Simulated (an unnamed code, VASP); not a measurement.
# Cross-check of LiBH4 between VASP and the unnamed code, part 2 of 2

Wanted: the spread between two codes on one cell, functional and k mesh. The cell is taken from a series of runs on this material, whose earlier steps may have relaxed, scaled, displaced or heated it; both programs get it as it stands.

VASP 6.6.1 and the unnamed code.

So far: The structure; the unnamed code: single point, HSE06.

## Step 3: VASP: single point, HSE06

Level of this step: HSE06; plane waves and PAW (Li_sv, B, H) (VASP).

The same cell, functional and mesh now go to VASP, with its own data sets.

Lines of VASP's logs that name or quote its potential files are left out.

The run reads the wave functions of an earlier VASP run, which isn't shown here.

The input, INCAR:

```
SYSTEM = LiBH4
PREC = Accurate
ENCUT = 650
EDIFF = 1E-06
NELM = 100
ISMEAR = 0
SIGMA = 0.01
LREAL = .FALSE.
ALGO = Normal
LHFCALC = .TRUE.
AEXX = 0.25
GGA = PE
HFSCREEN = 0.208
LASPH = .TRUE.
NBANDS = 22
PRECFOCK = Fast
LORBIT = 11
LWAVE = .FALSE.
LCHARG = .FALSE.
KPAR = 8
ISIF = 2
```

The input, POSCAR:

```
LiBH4
1.0
    4.3934957141      0.0049798382      0.0044897236
    0.0047041698      4.7891835909     -0.1282838073
   -0.0058801216     -0.1817493349      4.6249657411
Li B H
2 2 8
Direct
    0.9975871785      0.1804965762      0.0141088035
    0.4975698933      0.3196807956      0.4894558708
    0.4971542572      0.4481506282      0.9970692226
    0.9979982517      0.0520687244      0.5064933676
    0.9981030444      0.8934306382      0.7002699552
    0.2233744032      0.0035807164      0.3571437433
    0.9972826038      0.2990229448      0.5969345788
    0.4978518537      0.2011941280      0.9066403820
    0.2717974217      0.4966395020      0.1464487467
    0.7218856485      0.4967500251      0.1471066906
    0.4970176574      0.6067909379      0.8032944361
    0.7732767867      0.0034883832      0.3564332028
```

The input, KPOINTS:

```
Automatic mesh
0
Gamma
4 4 4
0 0 0
```

The projector-augmented-wave data sets are Li_sv, B and H (PBE family, release 64).

Launch:

```sh
> mpirun -np 8 vasp_std
```

Numbers of over 12 decimals in the logs are rounded to 6 here.

What it wrote:

```text
[banner, memory and clock lines left out]
running    8 mpi-ranks, on    1 nodes
 distrk:  each k-point on    1 cores,    8 groups
 distr:  one band on    1 cores,    1 groups

 POSCAR found type information on POSCAR LiB H
 POSCAR found :  3 types and      12 ions
|                                                                             |
|           W    W    AA    RRRRR   N    N  II  N    N   GGGG   !!!           |
|           W    W   A  A   R    R  NN   N  II  NN   N  G    G  !!!           |
|           W    W  A    A  R    R  N N  N  II  N N  N  G       !!!           |
|           W WW W  AAAAAA  RRRRR   N  N N  II  N  N N  G  GGG   !            |
|           WW  WW  A    A  R   R   N   NN  II  N   NN  G    G                |
|           W    W  A    A  R    R  N    N  II  N    N   GGGG   !!!           |
|                                                                             |
|     For optimal performance we recommend to set                             |
|       NCORE = 2 up to number-of-cores-per-socket                            |
|     NCORE specifies how many cores store one orbital (NPAR=cpu/NCORE).      |
|     This setting can greatly improve the performance of VASP for DFT.       |
|     The default, NCORE=1 might be grossly inefficient on modern             |
|     multi-core architectures or massively parallel machines. Do your        |
|     Unfortunately you need to use the default for GW and RPA                |
|     calculations (for HF NCORE is supported but not extensively tested      |
|     yet).                                                                   |
|                                                                             |

 LDA part: xc-table for (Slater+PW92), standard interpolation
 found WAVECAR, reading the header
 POSCAR, INCAR and KPOINTS ok, starting setup
 FFT: planning ... GRIDC
 FFT: planning ... GRID_SOFT
 FFT: planning ... GRID
 reading WAVECAR
 the WAVECAR file was read successfully
 initial charge from wavefunction
 entering main loop
       N       E                     dE             d eps       ncg     rms          rms(c)
DAV:   1    -0.542229900341E+02   -0.54223E+02   -0.34343E-01  1626   0.429E+00    0.380E-01
DAV:   2    -0.542264803220E+02   -0.34903E-02   -0.18014E-02  2292   0.735E-01    0.250E-01
DAV:   3    -0.542261032510E+02    0.37707E-03   -0.13271E-03  2414   0.219E-01    0.142E-01
DAV:   4    -0.542259817885E+02    0.12146E-03   -0.17470E-04  2010   0.726E-02    0.815E-02
DAV:   5    -0.542259498496E+02    0.31939E-04   -0.50944E-05  2438   0.358E-02    0.481E-02
DAV:   6    -0.542259417818E+02    0.80679E-05   -0.10584E-05  2774   0.186E-02    0.287E-02
DAV:   7    -0.542259405087E+02    0.12730E-05   -0.31019E-06  1928   0.104E-02    0.173E-02
DAV:   8    -0.542259407183E+02   -0.20954E-06   -0.10737E-06  1062   0.698E-03
   1 F= -.54225941E+02 E0= -.54225941E+02  d E =-.646322E-22
```

Hardware: 8 MPI ranks of AMD EPYC 7R43 (Zen 3), shared host.

OUTCAR, selected parts (step 3):

```text
ion  position               nearest neighbor table
   1  0.998  0.180  0.014-
   2  0.498  0.320  0.489-
   3  0.497  0.448  0.997-  11 1.21   9 1.22  10 1.22   8 1.23
   4  0.998  0.052  0.506-   5 1.21   6 1.22  12 1.22   7 1.23
   5  0.998  0.893  0.700-   4 1.21
   6  0.223  0.004  0.357-   4 1.22
   7  0.997  0.299  0.597-   4 1.23
   8  0.498  0.201  0.907-   3 1.23
   9  0.272  0.497  0.146-   3 1.22
  10  0.722  0.497  0.147-   3 1.22
  11  0.497  0.607  0.803-   3 1.21
  12  0.773  0.003  0.356-   4 1.22

  LATTYP: Found a triclinic cell.
 ALAT       =     4.7909037072
 B/A-ratio  =     0.9661098456
 C/A-ratio  =     0.9170505397
 COS(alpha) =     0.0002937993
 COS(beta)  =     0.0020875807
 COS(gamma) =     0.0660101170

 Subroutine GETGRP returns: Found  1 space group operations
 (whereof  1 operations were pure point group operations)

The static configuration has the point symmetry C_1 .

 Found     36 irreducible k-points:

   k-points           NKPTS =     36   k-points in BZ     NKDIM =     64   number of bands    NBANDS=     22

   dimension x,y,z NGX =    40 NGY =   40 NGZ =   40
   dimension x,y,z NGXF=    80 NGYF=   80 NGZF=   80

   ENCUT  =  650.0 eV  47.77 Ry    6.91 a.u.   9.13  9.96  9.62*2*pi/ulx,y,z

   NELECT =      20.0000    total number of electrons

 k-points in reciprocal lattice and weights: Automatic mesh
   0.00000000  0.00000000  0.00000000       0.016
   0.25000000  0.00000000  0.00000000       0.031
   0.50000000  0.00000000  0.00000000       0.016
   0.00000000  0.25000000 -0.00000000       0.031
   0.25000000  0.25000000  0.00000000       0.031
   0.50000000  0.25000000 -0.00000000       0.031
  -0.25000000  0.25000000 -0.00000000       0.031
   0.00000000  0.50000000 -0.00000000       0.016
   0.25000000  0.50000000  0.00000000       0.031
[...]
0.25000000  0.50000000  0.50000000       0.031
   0.50000000  0.50000000  0.50000000       0.016

  exchange ACFDT corr.  =         0.00000000  see jH, gK, PRB 81, 115126

 average (electrostatic) potential at core
       1 -59.6371       2 -59.6370       3 -27.9773       4 -27.9776       5 -32.0639
       6 -32.3430       7 -32.4555       8 -32.4555       9 -32.3426      10 -32.3434
      11 -32.0637      12 -32.3439

 E-fermi :  -3.7300

 k-point     1 :       0.0000    0.0000    0.0000
  band No.  band energies     occupation
    ...
      6      -5.4677      2.00000
      7      -5.1582      2.00000
      8      -4.8326      2.00000
      9      -4.2925      2.00000
     10      -3.7946      2.00000
     11       4.1382      0.00000
     12       4.7932      0.00000
     13       5.2862      0.00000
     14       6.0290      0.00000
     15       6.8616      0.00000
    ...

 k-point     2 :       0.2500    0.0000    0.0000
  band No.  band energies     occupation
    ...
      6      -5.8021      2.00000
      7      -5.1472      2.00000
      8      -4.5513      2.00000
      9      -4.4367      2.00000
     10      -4.3600      2.00000
     11       4.5337      0.00000
     12       5.1417      0.00000
     13       5.8878      0.00000
     14       6.4439      0.00000
     15       6.5207      0.00000
    ...

 k-point     3 :       0.5000    0.0000    0.0000
  band No.  band energies     occupation
    ...
      6      -5.7510      2.00000
      7      -5.0764      2.00000
      8      -5.0761      2.00000
      9      -4.6000      2.00000
     10      -4.5939      2.00000
     11       5.3923      0.00000
     12       5.3969      0.00000
     13       6.1398      0.00000
     14       6.1413      0.00000
     15       6.6524      0.00000
    ...

  Total        0.2459179      0.4223234      0.1106125     -0.0048836      0.0528446      0.0033528
  in kB        4.0530115      6.9603782      1.8230223     -0.0804868      0.8709399      0.0552582
  external PRESSURE =       4.2788040 kB  Pullay stress =       0.0000000 kB

  energy-cutoff  :      650.00
  volume of cell :       97.21
      direct lattice vectors                 reciprocal lattice vectors
     4.393495714  0.004979838  0.004489724     0.227609148 -0.000216045  0.000280889
     0.004704170  4.789183591 -0.128283807    -0.000245314  0.209024113  0.008213802
    -0.005880122 -0.181749335  4.624965741    -0.000227758  0.005797963  0.216445373

 POSITION                                       TOTAL-FORCE (eV/Angst)
 -----------------------------------------------------------------------------------
      4.38366      0.86683      0.04658         0.000435      0.004987     -0.011205
      2.18470      1.44453      2.22494        -0.000082     -0.004582      0.010828
      2.18049      1.96753      4.55615        -0.001375     -0.049239     -0.021640
      4.38197      0.16228      2.34032         0.000911      0.049676      0.022227
      4.38525      4.15650      3.12859        -0.000522      0.021269     -0.018530
      0.97931     -0.04665      1.65232         0.000086      0.010449     -0.001166
      4.37945      1.32855      2.72692         0.000352      0.000524      0.004575
      2.18293      0.80125      4.16961         0.000087     -0.000628     -0.004648
      1.19562      2.35323      0.61483        -0.000555     -0.010536      0.001079
      3.17307      2.35589      0.61988         0.001091     -0.010534     -0.000192
      2.18178      2.76251      3.63960         0.000704     -0.021532      0.018365
      3.39531     -0.04422      1.65152        -0.001132      0.010146      0.000306
 -----------------------------------------------------------------------------------
    total drift:                                0.000634     -0.000121     -0.000516

  FREE ENERGIE OF THE ION-ELECTRON SYSTEM (eV)
  ---------------------------------------------------
  free  energy   TOTEN  =       -54.2259407183 eV

  energy  without entropy=      -54.2259407183  energy(sigma->0) =      -54.22594072

 total charge
# of ion       s       p       d       tot
------------------------------------------
    1        2.010   0.043   0.000   2.053
    2        2.010   0.043   0.000   2.053
    3        0.699   1.429   0.000   2.128
    4        0.699   1.429   0.000   2.128
    5        0.616   0.020   0.000   0.635
    6        0.618   0.019   0.000   0.637
    7        0.615   0.019   0.000   0.634
    8        0.615   0.019   0.000   0.634
    9        0.618   0.019   0.000   0.637
   10        0.618   0.019   0.000   0.637
   11        0.616   0.020   0.000   0.635
   12        0.618   0.019   0.000   0.637
--------------------------------------------------
tot         10.349   3.101   0.000  13.450

[... 3 further parts left out ...]
```

The run ends at a pressure of 0.43 GPa, with forces up to 0.054 eV/Å.

## Step 4: Comparison

Known differences besides the potentials themselves: exact exchange at q = 0 is treated differently, which shows on coarse meshes; VASP keeps PBE cores, the unnamed code makes them for the functional; fixed occupations in the unnamed code, narrow Gaussian smearing in VASP; the cutoff is 800 eV in the unnamed code and 650 eV in VASP; VASP takes a coarser grid for exact exchange (PRECFOCK = Fast). Total energies have different zeros and are not compared.

Both answers:

```csv
quantity,unnamed code,VASP,difference
gap on the k mesh (eV),7.734,7.732,+0.002
```

A gap on the mesh is an upper bound, since the band edges may lie between its points.

## Step 5: Results

| Item | Value |
| --- | --- |
| difference in gap on the k mesh (single point, HSE06) | 0.0024 eV |

What this shows: The difference in gap on the k mesh is 0.0024 eV (single point, HSE06), within the 0.08 eV picked in this series as the mark of a large difference. How closely two codes agree says nothing of how well the functional describes the real material.

[Lines on the potential files, build, host, timing and source positions are cut from VASP's logs without a mark.]

[Logs are printed without paths, hosts, clocks, repeated set-up lines and the standing remarks that a program may print on its own settings, such as how far it seeks lower states.]

[Hosts, paths, dates, database ids (printed as entryN), source tags and the programs' standing remarks are cut or masked in the printed files.]

[VASP runs that did not converge can be left out without a line of their own.]
